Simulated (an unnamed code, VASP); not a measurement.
**Cross-check of SO3 (P2_1/c) between VASP and the unnamed code**

One calculation is typed for both programs; each brings its own data sets. How far apart do they land? The cell is taken from a series of runs on this material, whose earlier steps may have relaxed, scaled, displaced or heated it; both programs get it as it stands.

Main program and level: unnamed code; plane waves, with VASP 6.6.1 beside it; PBEsol.

## Step 1: The structure

It takes space group P2_1/c (No. 14, monoclinic). Conventional cell: a = 6.139 Å, b = 4.061 Å, c = 9.085 Å, α = 90.00°, β = 109.66°, γ = 90.00°. Nearest to S lie 4 O at 1.40 to 1.63 Å. Nearest to O lie 1 S at 1.40 Å. Nearest to O lie 2 S at 1.63 Å. Farther neighbours and most contacts between anions are not listed.

Coordinates:

```cif
data_structure
_symmetry_space_group_name_H-M 'P2_1/c'
_symmetry_Int_Tables_number 14
_cell_length_a 6.1389
_cell_length_b 4.0611
_cell_length_c 9.0853
_cell_angle_alpha 90.000
_cell_angle_beta 109.662
_cell_angle_gamma 90.000
_cell_volume 213.30
loop_
_atom_site_label
_atom_site_type_symbol
_atom_site_symmetry_multiplicity
_atom_site_Wyckoff_symbol
_atom_site_fract_x
_atom_site_fract_y
_atom_site_fract_z
_atom_site_occupancy
S1 S 4 e 0.32205 0.52512 0.20603 1
O1 O 4 e 0.78086 0.30830 0.93555 1
O2 O 4 e 0.20627 0.14104 0.79305 1
O3 O 4 e 0.49611 0.72549 0.83152 1
```

## Step 2: unnamed code: relaxation of cell and atoms, PBEsol

The unnamed code runs on its default PAW (the set named soft_2) files.

The relaxed volume is the usual yardstick between codes: in a stiff, nearly cubic crystal its relative difference is about their pressure difference at one cell divided by the bulk modulus.

The input, input.yaml:

```yaml
crystal:
  lattice:
    - [6.1389336, 0.0, 0.0]
    - [0.0, 4.0611392, 0.0]
    - [-3.0569271, 0.0, 8.5555783]
  atoms:
    - { symbol: S, position: [0.82205207, 0.5251247, 0.2060327] }
    - { symbol: S, position: [0.17794793, 0.4748753, 0.7939673] }
    - { symbol: S, position: [0.82205207, 0.9748753, 0.7060327] }
    - { symbol: S, position: [0.17794793, 0.0251247, 0.2939673] }
    - { symbol: O, position: [0.28085644, 0.30830019, 0.93555438] }
    - { symbol: O, position: [0.70626804, 0.14104433, 0.79304611] }
    - { symbol: O, position: [0.29373196, 0.64104433, 0.70695389] }
    - { symbol: O, position: [0.28085644, 0.19169981, 0.43555438] }
    - { symbol: O, position: [0.9961134, 0.72548896, 0.83151764] }
    - { symbol: O, position: [0.71914356, 0.80830019, 0.56444562] }
    - { symbol: O, position: [0.70626804, 0.35895567, 0.29304611] }
    - { symbol: O, position: [0.0038866, 0.27451104, 0.16848236] }
    - { symbol: O, position: [0.29373196, 0.85895567, 0.20695389] }
    - { symbol: O, position: [0.9961134, 0.77451104, 0.33151764] }
    - { symbol: O, position: [0.71914356, 0.69169981, 0.06444562] }
    - { symbol: O, position: [0.0038866, 0.22548896, 0.66848236] }
basis:
  ecutwfc: 420
  xc_grid: 2
hamiltonian:
  xc: pbesol
kpoints:
  mp_grid: { grid: [5, 7, 3] }
scf:
  occupations: { method: fermi_dirac, width: 0.01 }
  max_iter: 150
output:
  forces: true
  stress: true
relax:
  f_tol: 0.01
  max_steps: 60
  cell: {}
checkpoint:
  write: "../pbesol.run"
  compress: false
  write_wavefunctions: false
  write_every: 100000
```

The run is started by

```bash
$ dft run input.yaml --threads 8 --pin off --max-ram 13189MiB --backend cpu --events-out ev --progress --plain --runs-dir out
```

Numbers of over 12 decimals in the logs are rounded to 6 here.

Output:

```text
Engine: dft, aarch64-unknown-linux-gnu
Pseudopotentials: kind: paw
Pseudopotential: S, paw, valence charge 6, recommended cutoff 420 eV (normal), S.paw
Pseudopotential: O, paw, valence charge 6, recommended cutoff 420 eV (normal), O.paw
Functional definition: PBEsol
  exchange = pbesol_x
  correlation = pbesol_c
Crystal: 16 atoms, lattice volume = 213.300 Å³
Basis set: ecut = 420 eV, 4175 PW (Γ), exchange–correlation on 90×60×128 points (8 copies of the dense FFT grid, shifted against one another)
Bands: 64, of which v1, the nominal top of the filled ones, is band 48 counted from 1 (47 counted from 0)
Symmetry: 4 space group operations
Space group: P21/c (ITA 14), of the structure as read, at distance tolerance 6.0e-5 Å
k-points: 32 of 105
Non-local potential: S, projectors of the file, l = 0: 2, l = 1: 2, l = 2: 2
Non-local potential: O, projectors of the file, l = 0: 2, l = 1: 2, l = 2: 1
PAW form: soft (Blöchl's): semilocal exchange-correlation on the pseudo side does not see the compensation charge
PAW frozen core: S, regenerated for the run's functional, and the local potential with it (the file was generated under x = pbe(κ = 0.804, μ = 0.219515), c = pbe(β = 0.066725))
PAW frozen core: O, regenerated for the run's functional, and the local potential with it (the file was generated under x = pbe(κ = 0.804, μ = 0.219515), c = pbe(β = 0.066725))
PAW one-centre angular grid: S, 110 points (default); XC on 64 Gauss nodes
PAW one-centre angular grid: O, 110 points (default); XC on 64 Gauss nodes
Initial density: superposition of atomic densities (neutral atoms: chi_scale 0, normalization atom), corrected by the library's trained network
Initial wavefunctions: pseudopotential atomic-orbital guess
Functional: x = pbesol(κ = 0.804, μ = 0.123457), c = pbesol(β = 0.046)
SCF iter   1: F=—  HF=-10257.484325 eV  |F-HF|=—  |Δ(HF+E_count)|=         —  Δρ=1.21e-2  dr2=2.27e-1  ethr=1.77e-3  ⟨swp⟩=6.3  Hψ=9863  notcnv=0  defer=104
preconditioner: auto → Resta (q_TF=auto, 2.388 Å⁻¹)  ε∞=3.3  [insulator: Δε(μ)=5.516 eV  Ē_g=16.418 eV  σ=0.010 eV  W_gap=1.00  n_scr=50 (ndim 8)  ℏωp=24.9 eV  f_vac=0.184  D(μ)=0.00/eV (n_scr^D=0)  ε∞_Penn≈3.3]
SCF iter   2: F=—  HF=-10257.392449 eV  |F-HF|=—  |Δ(HF+E_count)|=   9.19e-2  Δρ=3.42e-3  dr2=1.40e-2  ethr=2.37e-4  ⟨swp⟩=2.9  Hψ=3635  notcnv=0  defer=283
SCF iter   3: F=—  HF=-10257.398089 eV  |F-HF|=—  |Δ(HF+E_count)|=   5.64e-3  Δρ=1.50e-3  dr2=2.21e-3  ethr=1.46e-5  ⟨swp⟩=2.1  Hψ=3024  notcnv=0  defer=283
SCF iter   4: F=—  HF=-10257.400059 eV  |F-HF|=—  |Δ(HF+E_count)|=   1.97e-3  Δρ=6.29e-4  dr2=4.75e-4  ethr=2.31e-6  ⟨swp⟩=2.1  Hψ=3165  notcnv=0  defer=283
SCF iter   5: F=—  HF=-10257.400171 eV  |F-HF|=—  |Δ(HF+E_count)|=   1.11e-4  Δρ=1.07e-4  dr2=1.91e-5  ethr=4.95e-7  ⟨swp⟩=2.1  Hψ=3007  notcnv=0  defer=283
SCF iter   6: F=—  HF=-10257.400033 eV  |F-HF|=—  |Δ(HF+E_count)|=   1.37e-4  Δρ=2.78e-5  dr2=1.61e-6  ethr=1.99e-8  ⟨swp⟩=2.2  Hψ=3203  notcnv=0  defer=283
SCF iter   7: F=—  HF=-10257.400035 eV  |F-HF|=—  |Δ(HF+E_count)|=   2.12e-6  Δρ=9.39e-6  dr2=1.55e-7  ethr=1.68e-9  ⟨swp⟩=2.0  Hψ=3059  notcnv=0  defer=283
SCF iter   8: F=—  HF=-10257.400036 eV  |F-HF|=—  |Δ(HF+E_count)|=   1.60e-7  Δρ=9.10e-6  dr2=1.44e-7  ethr=1.04e-10  ⟨swp⟩=5.0  Hψ=7069  notcnv=0
SCF iter   9: F=-10257.400036 eV  HF=-10257.400036 eV  |F-HF|=3.35e-9  |Δ(HF+E_count)|=   1.18e-8  Δρ=1.17e-6  dr2=2.76e-9  ethr=1.04e-10  ⟨swp⟩=3.0  Hψ=7450  notcnv=0
SCF 1 converged in 9 iterations: F = -10257.400036 eV  dr2 = 2.76e-9
  greatest PAW one-centre occupation: 0.886 electrons in one spin orbital (limit 2), on the O atom at site 14 (counted from 0), in its partial waves of l = 0
relax step   1: F+E_penalty+E_count = -10257.40003560 eV  Δ(F+E_penalty+E_count) = +0.000e0 eV  max|allowed force component| = 9.377e-1 eV/Å  Δτ_max = 0.0000 Å  P = +4.720 GPa  Ω = 213.300 Å³  (9 SCF iters, dr2 threshold 1.00e-7 eV, accepted)
[...]
relax step  30: F+E_penalty+E_count = -10257.58230928 eV  Δ(F+E_penalty+E_count) = +6.930e-3 eV  max|allowed force component| = 2.234e-3 eV/Å  Δτ_max = 0.0071 Å  P = -0.030 GPa  Ω = 261.813 Å³  energy of the carried Pulay correction = -7.003e-3 eV  (7 SCF iters, dr2 threshold 1.47e-8 eV, accepted)
[...]
relax step  31: F+E_penalty+E_count = -10257.58623130 eV  Δ(F+E_penalty+E_count) = -3.922e-3 eV  max|allowed force component| = 4.180e-3 eV/Å  Δτ_max = 0.0033 Å  P = -0.007 GPa  Ω = 260.832 Å³  energy of the carried Pulay correction = -3.203e-3 eV  (9 SCF iters, accepted)
[...]
relax step  32: F+E_penalty+E_count = -10257.58974443 eV  Δ(F+E_penalty+E_count) = -3.513e-3 eV  max|allowed force component| = 4.036e-3 eV/Å  Δτ_max = 0.0000 Å  P = +0.015 GPa  Ω = 260.832 Å³  stress off target by 3.51e-2 GPa  SCF on the basis re-selected at this cell (its energy is not comparable with the rows above)  (6 SCF iters)
basis re-selected at this cell: Δ(F+E_penalty+E_count) = -3.513e-3 eV, ΔP = +0.022 GPa vs the last step (what re-selecting the basis moved, of the pressure what is left beyond the Pulay correction that the steps carried, after the strain that the cell walked since its last selection, with what the two solves' SCF thresholds leave and, on support functions, any second-order correction that the steps lacked; it is no m [...]
SCF converged after 6 iterations
Free energy (F): -10257.589744 eV
Harris-Foulkes:  -10257.589744 eV  (|F-HF|=2.13e-10)
Internal energy: -10257.589744 eV  (E = F + TS)
E sigma→0 (E₀):  -10257.589744 eV
Fermi energy:    1.727738 eV
--- Per-component energies (eV) ---
  E_band       = -817.270473
  E_kinetic    = 2567.812821
  E_local      = -8344.009076  (includes V_loc(G=0)·N_el)
  E_nonlocal   = 685.400043
  E_hartree    = 3098.062112
  E_xc         = -1256.688810
  E_vxc        = -1468.629817  (∫ρ·V_xc dr)
  E_paw        = -4168.210496  (= ΣΔE_a)
  E_vpaw       = -453.997728  (= ΣTr[D̂ρ^β])
  E_aug_tail   = 0.028947  (compensation charges beyond the density's cutoff)
  E_ewald      = -2840.656537
  E_core_change = 0.671252  (= ΣΔE_core)
  E_smearing   = -0.000000  (= −TS)
  E_closure    = 0.000000  (closes the sum)
  Σ components = -10257.589744   (vs F -10257.589744, Δ=0.00e0)
--- Forces (eV/Å), atoms counted from 1 ---
  atom   1  S     -0.00403592    -0.00120674    -0.00136004
  atom   2  S      0.00403592     0.00120674     0.00136004
  atom   3  S     -0.00403592     0.00120674    -0.00136004
  atom   4  S      0.00403592    -0.00120674     0.00136004
  atom   5  O      0.00009726     0.00069787    -0.00234002
  atom   6  O      0.00272220    -0.00140472    -0.00204643
  atom   7  O     -0.00272220    -0.00140472     0.00204643
  atom   8  O      0.00009726    -0.00069787    -0.00234002
  atom   9  O     -0.00049710    -0.00064280     0.00074053
  atom  10  O     -0.00009726     0.00069787     0.00234002
  atom  11  O      0.00272220     0.00140472    -0.00204643
  atom  12  O      0.00049710     0.00064280    -0.00074053
  atom  13  O     -0.00272220     0.00140472     0.00204643
  atom  14  O     -0.00049710     0.00064280     0.00074053
  atom  15  O     -0.00009726    -0.00069787     0.00234002
  atom  16  O      0.00049710    -0.00064280    -0.00074053
  max |Σ_I F_I| component: 1.30e-18 eV/Å
--- Stress (GPa, compression-positive) ---
        0.005031       0.000000      -0.005543
        0.000000       0.006735       0.000000
       -0.005545       0.000000       0.034052
  P = ⅓ Tr σ = 0.0153 GPa (0.153 kbar)
--- Relaxed structure (25 steps of the walk, 23 accepted, 7 SCFs on fresh bases) ---
  F+E_penalty+E_count = -10257.58974443 eV   max|allowed force component| = 4.036e-3 eV/Å   (the final SCF, on the basis selected at the relaxed cell)
  cell:  # Å, volume = 260.8320 Å³
    - [6.621569, 0.0, -0.082955]
    - [0.0, 4.111871, 0.0]
    - [-3.412870, 0.0, 9.622643]
  atoms:
    - { symbol: S, position: [0.834303, 0.525463, 0.208198] }
    - { symbol: S, position: [0.165697, 0.474537, 0.791802] }
    - { symbol: S, position: [0.834303, 0.974537, 0.708198] }
    - { symbol: S, position: [0.165697, 0.025463, 0.291802] }
    - { symbol: O, position: [0.260862, 0.312597, 0.921159] }
    - { symbol: O, position: [0.722944, 0.136547, 0.785270] }
    - { symbol: O, position: [0.277056, 0.636547, 0.714730] }
    - { symbol: O, position: [0.260862, 0.187403, 0.421159] }
    - { symbol: O, position: [0.994437, 0.724731, 0.822647] }
    - { symbol: O, position: [0.739138, 0.812597, 0.578841] }
    - { symbol: O, position: [0.722944, 0.363453, 0.285270] }
    - { symbol: O, position: [0.00556305, 0.275269, 0.177353] }
    - { symbol: O, position: [0.277056, 0.863453, 0.214730] }
    - { symbol: O, position: [0.994437, 0.775269, 0.322647] }
    - { symbol: O, position: [0.739138, 0.687403, 0.078841] }
    - { symbol: O, position: [0.00556305, 0.224731, 0.677353] }
```

The job ended after 3.3 min (8 threads of Arm Neoverse N1, shared host; peak memory 1.3 GiB).

The column dr2 measures how far the density is from self-consistency, as an energy; F and HF (Harris–Foulkes) agree once it is small.

[end of part 1 of 2]

[Lines on the potential files, build, host, timing and source positions are cut from VASP's logs without a mark.]

[Logs are printed without paths, hosts, clocks, repeated set-up lines and the standing remarks that a program may print on its own settings, such as how far it seeks lower states.]

[Hosts, paths, dates, database ids (printed as entryN), source tags and the programs' standing remarks are cut or masked in the printed files.]

[VASP runs that did not converge can be left out without a line of their own.]
